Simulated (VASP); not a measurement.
# KCaCl3 (P4mm) in VASP: a series of runs

KCaCl3 is run at these levels: PBEsol; tasks: single point.

Program: VASP 6.6.1. These are calculated values, not measurements. Logs are shortened: lines on timing, memory, paths and dates and some standing lists are left out, and cuts for length are marked.

## (1) The cell of the first run

Symmetry: P4mm, No. 99, tetragonal system. The conventional cell has a = 5.306 Å, b = 5.306 Å, c = 5.306 Å, α = 90.00°, β = 90.00°, γ = 90.00°. K (site symmetry 4mm) has 12 Cl at 3.75 Å and 8 Ca at 4.59 Å within 4.9 Å. Within 3.4 Å of Ca (site symmetry 4mm) lie 6 Cl at 2.55 to 2.75 Å. Within 3.4 Å of Cl (site symmetry 4mm) lie 2 Ca at 2.55 to 2.75 Å. Within 3.5 Å of Cl (site symmetry 2mm) lie 2 Ca at 2.65 Å.

## (2) Single point, PBEsol (atom 3 (Cl) moved -0.100 Å along Cartesian [1 0 0])

INCAR reads:

```
PREC     = Accurate       # precision mode
ENCUT    = 520            # plane-wave cutoff, eV
EDIFF    = 1E-6           # SCF threshold, eV
ISMEAR   = 0              # smearing method
SIGMA    = 0.05           # smearing width, eV
LREAL    = False          # projectors in reciprocal space
LASPH    = True           # aspherical terms in the spheres
NELM     = 100            # most SCF steps
ALGO     = Normal         # electronic algorithm
ISIF     = 2              # what is computed and relaxed
LWAVE    = False          # write WAVECAR
LCHARG   = False          # write CHGCAR
GGA      = PS             # functional
NBANDS   = 28             # bands
```

KPOINTS reads:

```
Automatic mesh
0
Gamma
  4 4 4
```

POSCAR reads:

```
KCaCl3
1.0
    5.3057653136      0.0000000000      0.0000000000
    0.0000000000      5.3057653136      0.0000000000
    0.0000000000      0.0000000000      5.3057653136
K Ca Cl
1 1 3
Direct
    0.0000000000      0.0000000000      0.0000000000
    0.5000000000      0.5000000000      0.5000000000
   -0.0188474224      0.5000000000      0.5000000000
    0.5000000000      0.0000000000      0.5000000000
    0.5000000000      0.5000000000      0.0000000000
```

Potentials or basis: VASP PAW PBE potentials, release 64 (K_sv, Ca_sv, Cl).

The run is started by

```sh
$ cat potpaw_PBE.64/K_sv/POTCAR potpaw_PBE.64/Ca_sv/POTCAR potpaw_PBE.64/Cl/POTCAR > POTCAR
$ mpirun -np 1 vasp_std > vasp.out
```

OUTCAR:

```text
PREC = Accurate
   ENCUT = 520
   EDIFF = 1E-6
   ISMEAR = 0
   LREAL = False
   LASPH = True
   NELM = 100
   ISIF = 2
   GGA = PS

 ion  position               nearest neighbor table
   1  0.000  0.000  0.000-
   2  0.500  0.500  0.500-   3 2.55   4 2.65   5 2.65   5 2.65   4 2.65   3 2.75
   3  0.981  0.500  0.500-   2 2.55   2 2.75
   4  0.500  0.000  0.500-   2 2.65   2 2.65
   5  0.500  0.500  0.000-   2 2.65   2 2.65

  LATTYP: Found a simple cubic cell.
 ALAT       =     5.3057653136

  Lattice vectors:

 A1 = (   5.3057653136,   0.0000000000,   0.0000000000)
 A2 = (   0.0000000000,   5.3057653136,   0.0000000000)
 A3 = (   0.0000000000,   0.0000000000,   5.3057653136)

Analysis of symmetry for initial positions (statically):
=====================================================================
 Subroutine PRICEL returns:
 Original cell was already a primitive cell.

 Routine SETGRP: Setting up the symmetry group for a
 simple cubic supercell.

 Subroutine GETGRP returns: Found  8 space group operations
 (whereof  8 operations were pure point group operations)
 out of a pool of 48 trial point group operations.

The static configuration has the point symmetry C_4v.

Analysis of symmetry for dynamics (positions and initial velocities):
=====================================================================
 Subroutine PRICEL returns:
 Original cell was already a primitive cell.

 Routine SETGRP: Setting up the symmetry group for a
 simple cubic supercell.

 Subroutine GETGRP returns: Found  8 space group operations
 (whereof  8 operations were pure point group operations)
 out of a pool of 48 trial point group operations.

The dynamic configuration has the point symmetry C_4v.

 Subroutine INISYM returns: Found  8 space group operations
 (whereof  8 operations are pure point group operations),
 and found     1 'primitive' translations

----------------------------------------------------------------------------------------

                                     Primitive cell

  volume of cell :     149.3634

  direct lattice vectors                    reciprocal lattice vectors
     5.305765314  0.000000000  0.000000000     0.188474224  0.000000000  0.000000000
     0.000000000  5.305765314  0.000000000     0.000000000  0.188474224  0.000000000
     0.000000000  0.000000000  5.305765314     0.000000000  0.000000000  0.188474224

  length of vectors
     5.305765314  5.305765314  5.305765314     0.188474224  0.188474224  0.188474224

  position of ions in fractional coordinates (direct lattice)
     0.000000000  0.000000000  0.000000000
     0.500000000  0.500000000  0.500000000
     0.981152578  0.500000000  0.500000000
     0.500000000  0.000000000  0.500000000
     0.500000000  0.500000000  0.000000000

  ion indices of the primitive-cell ions
   primitive index   ion index
                 1           1
                 2           2
                 3           3
                 4           4
                 5           5

----------------------------------------------------------------------------------------

 KPOINTS: Automatic mesh

Automatic generation of k-mesh.
 Grid dimensions read from file:
 generate k-points for:    4    4    4

 Generating k-lattice:

  Cartesian coordinates                     Fractional coordinates (reciprocal lattice)
     0.047118556  0.000000000  0.000000000     0.250000000  0.000000000  0.000000000
     0.000000000  0.047118556  0.000000000     0.000000000  0.250000000  0.000000000
     0.000000000  0.000000000  0.047118556     0.000000000  0.000000000  0.250000000

  Length of vectors
     0.047118556  0.047118556  0.047118556

  Shift w.r.t. Gamma in fractional coordinates (k-lattice)
     0.000000000  0.000000000  0.000000000

 Subroutine IBZKPT returns following result:
 ===========================================

 Found     18 irreducible k-points:

 Following reciprocal coordinates:
            Coordinates               Weight
  0.000000  0.000000  0.000000      1.000000
  0.250000  0.000000  0.000000      2.000000
[... 42 lines left out ...]
  free energy    TOTEN  =       -20.19492817 eV

  energy without entropy =      -20.19492817  energy(sigma->0) =      -20.19492817

 E-fermi :  -0.6945     XC(G=0):  -7.9197

 val. band max:       -0.9282170020   @ k =   0.5000   0.5000   0.5000
 cond. band min:       3.8106183474   @ k =   0.0000   0.0000   0.0000
 fundamental gap:      4.7388353494
 Fermi energy:        -0.6944887841

 k-point     1 :       0.0000    0.0000    0.0000
  band No.  band energies     occupation
      1     -38.6158      2.00000
      2     -29.0569      2.00000
      3     -19.8017      2.00000
      4     -19.7877      2.00000
      5     -19.7877      2.00000
      6     -13.8794      2.00000
[... 20 lines left out ...]
     27       6.2642      0.00000
     28       6.2683      0.00000

 k-point     2 :       0.2500    0.0000    0.0000
  band No.  band energies     occupation
      1     -38.6157      2.00000
      2     -29.0568      2.00000
      3     -19.8278      2.00000
      4     -19.7874      2.00000
      5     -19.7874      2.00000
      6     -13.8190      2.00000
[... 20 lines left out ...]
     27       6.5848      0.00000
     28       6.6467      0.00000

 k-point     3 :       0.0000    0.2500    0.0000
  band No.  band energies     occupation
      1     -38.6157      2.00000
      2     -29.0568      2.00000
      3     -19.8140      2.00000
      4     -19.8014      2.00000
      5     -19.7874      2.00000
      6     -13.8194      2.00000
[... 20 lines left out ...]
     27       6.5871      0.00000
     28       6.6485      0.00000

 k-point     4 :       0.5000    0.0000    0.0000
  band No.  band energies     occupation
      1     -38.6155      2.00000
      2     -29.0567      2.00000
      3     -19.8534      2.00000
      4     -19.7872      2.00000
      5     -19.7872      2.00000
      6     -13.7747      2.00000
[... 392 lines left out ...]
     27       7.0813      0.00000
     28       7.6811      0.00000

 k-point    17 :       0.2500    0.5000    0.5000
  band No.  band energies     occupation
      1     -38.6150      2.00000
      2     -29.0564      2.00000
      3     -19.8387      2.00000
      4     -19.8387      2.00000
      5     -19.8265      2.00000
      6     -13.5052      2.00000
[... 20 lines left out ...]
     27       7.0893      0.00000
     28       7.6904      0.00000

 k-point    18 :       0.5000    0.5000    0.5000
  band No.  band energies     occupation
      1     -38.6149      2.00000
      2     -29.0563      2.00000
      3     -19.8520      2.00000
      4     -19.8384      2.00000
      5     -19.8384      2.00000
      6     -13.3966      2.00000
[... 20 lines left out ...]
     27       6.8022      0.00000
     28       8.9096      0.00000

------------------------ aborting loop because EDIFF is reached ----------------------------------------

  FORCE on cell =-STRESS in cart. coord.  units (eV):
  Direction    XX          YY          ZZ          XY          YZ          ZX
  --------------------------------------------------------------------------------------
  -------------------------------------------------------------------------------------
  Total        0.3970611      0.0817870      0.0817870      0.0000000     -0.0000000      0.0000000
  in kB        4.2591581      0.8773057      0.8773057      0.0000000     -0.0000000      0.0000000
  external PRESSURE =       2.0045898 kB  Pullay stress =       0.0000000 kB

 VOLUME and BASIS-vectors are now :
 -----------------------------------------------------------------------------
  energy-cutoff  :      520.00
  volume of cell :      149.36
      direct lattice vectors                 reciprocal lattice vectors
     5.305765314  0.000000000  0.000000000     0.188474224  0.000000000  0.000000000
     0.000000000  5.305765314  0.000000000     0.000000000  0.188474224  0.000000000
     0.000000000  0.000000000  5.305765314     0.000000000  0.000000000  0.188474224

 POSITION                                       TOTAL-FORCE (eV/Angst)
 -----------------------------------------------------------------------------------
      0.00000      0.00000      0.00000        -0.015855      0.000000      0.000000
      2.65288      2.65288      2.65288        -0.536289      0.000000      0.000000
      5.20577      2.65288      2.65288         0.699576      0.000000     -0.000000
      2.65288      0.00000      2.65288        -0.073716      0.000000      0.000000
      2.65288      2.65288      0.00000        -0.073716     -0.000000      0.000000
 -----------------------------------------------------------------------------------
    total drift:                                0.000323      0.000000     -0.000001

  FREE ENERGIE OF THE ION-ELECTRON SYSTEM (eV)
  ---------------------------------------------------
  free  energy   TOTEN  =       -20.1949281740 eV

  energy  without entropy=      -20.1949281740  energy(sigma->0) =      -20.19492817
```

Run time: 67 s. Hardware: 1 thread of Intel Xeon Platinum 8259CL at 2.50GHz (Skylake/Cascade Lake), shared host; peak memory 0.27 GiB.

What came out:

```yaml
Free_energy: -20.1949 eV
Pressure: 0.2 GPa
Largest_force: 0.700 eV/Å
Band_gap_on_the_k_mesh: 4.74 eV (least direct gap 5.02 eV)
```

Forces in eV/Å, atoms in the order of the input:
```
K   -0.016  0.000  0.000
Ca  -0.536  0.000  0.000
Cl   0.700  0.000  0.000
Cl  -0.074  0.000  0.000
Cl  -0.074  0.000  0.000
```

Levels at points of the mesh, in eV from the valence-band top:
```tsv
k point	band 18	band 19	band 20	band 21	band 22	band 23
(0.00, 0.00, 0.00)	-0.29	-0.28	-0.28	4.74	5.57	5.57
(0.50, 0.00, 0.00)	-0.72	-0.39	-0.39	5.75	6.62	6.67
(0.00, 0.50, 0.00)	-0.70	-0.40	-0.40	5.75	6.56	6.66
(0.50, 0.50, 0.00)	-0.90	-0.90	-0.01	6.85	6.85	7.27
(0.00, 0.50, 0.50)	-0.83	-0.83	-0.01	6.83	6.83	7.24
(0.50, 0.50, 0.50)	0.00	0.00	0.00	6.31	7.34	7.35
```

Caveat: the cell differs from its parent crystal (atom 3 (Cl) moved -0.100 Å along Cartesian [1 0 0]); the PAW data sets were made with another functional, which shifts forces and pressure a little. A k mesh can miss the band edges.

## (3) Single point, PBEsol (atom 3 (Cl) moved +0.050 Å along Cartesian [1 0 0])

INCAR reads:

```
PREC     = Accurate       # precision mode
ENCUT    = 520            # plane-wave cutoff, eV
EDIFF    = 1E-6           # SCF threshold, eV
ISMEAR   = 0              # smearing method
SIGMA    = 0.05           # smearing width, eV
LREAL    = F              # projectors in reciprocal space
LASPH    = T              # aspherical terms in the spheres
NELM     = 100            # most SCF steps
ALGO     = Normal         # electronic algorithm
ISIF     = 2              # what is computed and relaxed
LWAVE    = F              # write WAVECAR
LCHARG   = T              # write CHGCAR
GGA      = PS             # functional
LELF     = T              # ELF
LVHAR    = T            
NBANDS   = 28             # bands
```

KPOINTS reads:

```
regular mesh
0
Gamma
  4 4 4
```

POSCAR: that of step 2 with these lines changed.

```diff
@@ -10,3 +10,3 @@
     0.5000000000      0.5000000000      0.5000000000
-   -0.0188474224      0.5000000000      0.5000000000
+    0.0094237112      0.5000000000      0.5000000000
     0.5000000000      0.0000000000      0.5000000000
```

Potentials or basis: VASP PAW PBE potentials, release 64 (K_sv, Ca_sv, Cl).

The run is started by

```sh
$ cat potpaw_PBE.64/K_sv/POTCAR potpaw_PBE.64/Ca_sv/POTCAR potpaw_PBE.64/Cl/POTCAR > POTCAR
$ mpirun -np 1 vasp_std > vasp.out
```

Run time: 74 s. Hardware: 1 thread of Intel Xeon Platinum 8259CL at 2.50GHz (Skylake/Cascade Lake), shared host; peak memory 0.27 GiB.

The run converged. Its results:

```
Free energy            : -20.2209 eV
Pressure               : 0.1 GPa
Largest force          : 0.343 eV/Å
Band gap on the k mesh : 4.74 eV (least direct gap 5.02 eV)
```

Forces on the atoms (eV/Å):
```
K    0.008  0.000  0.000
Ca   0.261  0.000  0.000
Cl  -0.343  0.000  0.000
Cl   0.037  0.000  0.000
Cl   0.037  0.000  0.000
```

Stress tensor (GPa, compression positive):
```
0.15 0.00 0.00
0.00 0.07 0.00
0.00 0.00 0.07
```

Levels at points of the mesh, in eV from the valence-band top:
| k point | band 16 | band 17 | band 18 | band 19 | band 20 | band 21 | band 22 | band 23 | band 24 | band 25 |
| --- | --- | --- | --- | --- | --- | --- | --- | --- | --- | --- |
| (0.00, 0.00, 0.00) | -0.57 | -0.56 | -0.28 | -0.28 | -0.28 | 4.74 | 5.56 | 5.57 | 5.57 | 6.99 |
| (0.50, 0.00, 0.00) | -0.93 | -0.93 | -0.72 | -0.39 | -0.39 | 5.74 | 6.63 | 6.67 | 6.78 | 6.78 |
| (0.00, 0.50, 0.00) | -0.93 | -0.93 | -0.71 | -0.39 | -0.39 | 5.74 | 6.61 | 6.67 | 6.78 | 6.79 |
| (0.50, 0.50, 0.00) | -0.95 | -0.95 | -0.90 | -0.90 | -0.01 | 6.84 | 6.84 | 7.26 | 7.35 | 7.86 |
| (0.00, 0.50, 0.50) | -0.98 | -0.98 | -0.87 | -0.87 | -0.01 | 6.84 | 6.84 | 7.26 | 7.35 | 7.87 |
| (0.50, 0.50, 0.50) | -1.47 | -1.47 | 0.00 | 0.00 | 0.00 | 6.31 | 7.35 | 7.35 | 7.35 | 7.72 |

Caveat: the cell differs from its parent crystal (atom 3 (Cl) moved +0.050 Å along Cartesian [1 0 0]); the PAW data sets were made with another functional, which shifts forces and pressure a little. A k mesh can miss the band edges.

## (4) Single point, PBEsol (atom 3 (Cl) moved +0.075 Å along Cartesian [1 0 0])

INCAR reads:

```
  ALGO = Normal
  EDIFF = 1E-6
  ENCUT = 520
  GGA = PS
  ISIF = 2
  ISMEAR = 0
  LASPH = T
  LCHARG = F
  LREAL = F
  LWAVE = F
  NBANDS = 28
  NELM = 100
  PREC = Accurate
  SIGMA = 0.05
```

KPOINTS reads:

```
k-points
0
Gamma
  4 4 4
```

POSCAR: that of step 3 with these lines changed.

```diff
@@ -10,3 +10,3 @@
     0.5000000000      0.5000000000      0.5000000000
-    0.0094237112      0.5000000000      0.5000000000
+    0.0141355668      0.5000000000      0.5000000000
     0.5000000000      0.0000000000      0.5000000000
```

The run is started by

```sh
$ cat potpaw_PBE.64/K_sv/POTCAR potpaw_PBE.64/Ca_sv/POTCAR potpaw_PBE.64/Cl/POTCAR > POTCAR
$ mpirun -np 1 vasp_std > vasp.out
```

Wall time 68 s (1 thread of Intel Xeon Platinum 8259CL at 2.50GHz (Skylake/Cascade Lake), shared host); peak memory 0.28 GiB.

The run converged. Its results:

```yaml
Free_energy: -20.2101 eV
Pressure: 0.1 GPa
Largest_force: 0.518 eV/Å
Band_gap_on_the_k_mesh: 4.74 eV (least direct gap 5.02 eV)
```

Forces on the atoms (eV/Å):
```
K    0.012  0.000  0.000
Ca   0.396  0.000  0.000
Cl  -0.518  0.000  0.000
Cl   0.055  0.000  0.000
Cl   0.055  0.000  0.000
```

Stress tensor (GPa, compression positive):
```
0.27 0.00 0.00
0.00 0.08 0.00
0.00 0.00 0.08
```

Levels at points of the mesh, in eV from the valence-band top:
```csv
k point,band 16,band 17,band 18,band 19,band 20,band 21,band 22,band 23,band 24,band 25
"(0.00, 0.00, 0.00)",-0.57,-0.56,-0.28,-0.28,-0.28,4.74,5.57,5.57,5.57,6.99
"(0.50, 0.00, 0.00)",-0.93,-0.93,-0.72,-0.39,-0.39,5.75,6.62,6.67,6.78,6.78
"(0.00, 0.50, 0.00)",-0.93,-0.93,-0.71,-0.39,-0.39,5.75,6.59,6.67,6.78,6.81
"(0.50, 0.50, 0.00)",-0.95,-0.94,-0.90,-0.90,-0.01,6.85,6.85,7.27,7.35,7.85
"(0.00, 0.50, 0.50)",-1.01,-1.01,-0.85,-0.85,-0.01,6.84,6.84,7.25,7.35,7.87
"(0.50, 0.50, 0.50)",-1.47,-1.47,0.00,0.00,0.00,6.31,7.35,7.35,7.35,7.73
```

Caveat: the cell differs from its parent crystal (atom 3 (Cl) moved +0.075 Å along Cartesian [1 0 0]); the PAW data sets were made with another functional, which shifts forces and pressure a little. A k mesh can miss the band edges.

## (5) Single point, PBEsol (atom 3 (Cl) moved +0.025 Å along Cartesian [1 0 0])

INCAR reads:

```
SYSTEM = KCaCl3
ALGO = Normal
EDIFF = 1E-7
ENCUT = 520
GGA = PS
ISIF = 2
ISMEAR = 0
LASPH = .TRUE.
LCHARG = .FALSE.
LREAL = .FALSE.
LWAVE = .FALSE.
NBANDS = 28
NELM = 80
PREC = Accurate
SIGMA = 0.05
```

KPOINTS reads:

```
k-points
0
G
  4 4 4
  0 0 0
```

POSCAR: that of step 4 with these lines changed.

```diff
@@ -10,3 +10,3 @@
     0.5000000000      0.5000000000      0.5000000000
-    0.0141355668      0.5000000000      0.5000000000
+    0.0047118556      0.5000000000      0.5000000000
     0.5000000000      0.0000000000      0.5000000000
```

The run is started by

```sh
$ cat potpaw_PBE.64/K_sv/POTCAR potpaw_PBE.64/Ca_sv/POTCAR potpaw_PBE.64/Cl/POTCAR > POTCAR
$ mpirun -np 1 vasp_std > vasp.out
```

Run time: 80 s. Hardware: 1 thread of Intel Xeon Platinum 8259CL at 2.50GHz (Skylake/Cascade Lake), shared host; peak memory 0.28 GiB.

The run converged. Its results:

```yaml
Free_energy: -20.2273 eV
Pressure: 0.1 GPa
Largest_force: 0.170 eV/Å
Band_gap_on_the_k_mesh: 4.74 eV (least direct gap 5.02 eV)
```

Forces on the atoms (eV/Å):
```
K    0.004  0.000  0.000
Ca   0.130  0.000  0.000
Cl  -0.170  0.000  0.000
Cl   0.018  0.000  0.000
Cl   0.018  0.000  0.000
```

Levels at points of the mesh, in eV from the valence-band top:
```tsv
k point	band 18	band 19	band 20	band 21	band 22	band 23
(0.00, 0.00, 0.00)	-0.28	-0.28	-0.28	4.74	5.56	5.56
(0.50, 0.00, 0.00)	-0.72	-0.39	-0.39	5.74	6.63	6.67
(0.00, 0.50, 0.00)	-0.72	-0.39	-0.39	5.74	6.62	6.67
(0.50, 0.50, 0.00)	-0.90	-0.90	-0.01	6.84	6.84	7.26
(0.00, 0.50, 0.50)	-0.89	-0.89	-0.01	6.84	6.84	7.26
(0.50, 0.50, 0.50)	0.00	0.00	0.00	6.31	7.35	7.35
```

Caveat: the cell differs from its parent crystal (atom 3 (Cl) moved +0.025 Å along Cartesian [1 0 0]); the PAW data sets were made with another functional, which shifts forces and pressure a little. A k mesh can miss the band edges.

## (6) Summary

```csv
cell,gap on the mesh (eV),pressure (GPa),largest force (eV/Å)
"as given, atomic positions A",4.74,0.2,0.70
"as given, atomic positions B",4.74,0.1,0.34
"as given, atomic positions C",4.74,0.1,0.52
"as given, atomic positions D",4.74,0.1,0.17
```

Alike in all rows: task single point; level PBEsol; potentials or basis VASP PAW PBE potentials, release 64 (K_sv, Ca_sv, Cl); no spin polarisation; k mesh 4 × 4 × 4; cutoff (eV) 520; smearing gaussian 0.05 eV.

Caveats: the PAW data sets were made with another functional, which shifts forces and pressure a little.

Absolute energies hang on the potentials; compare differences alone.
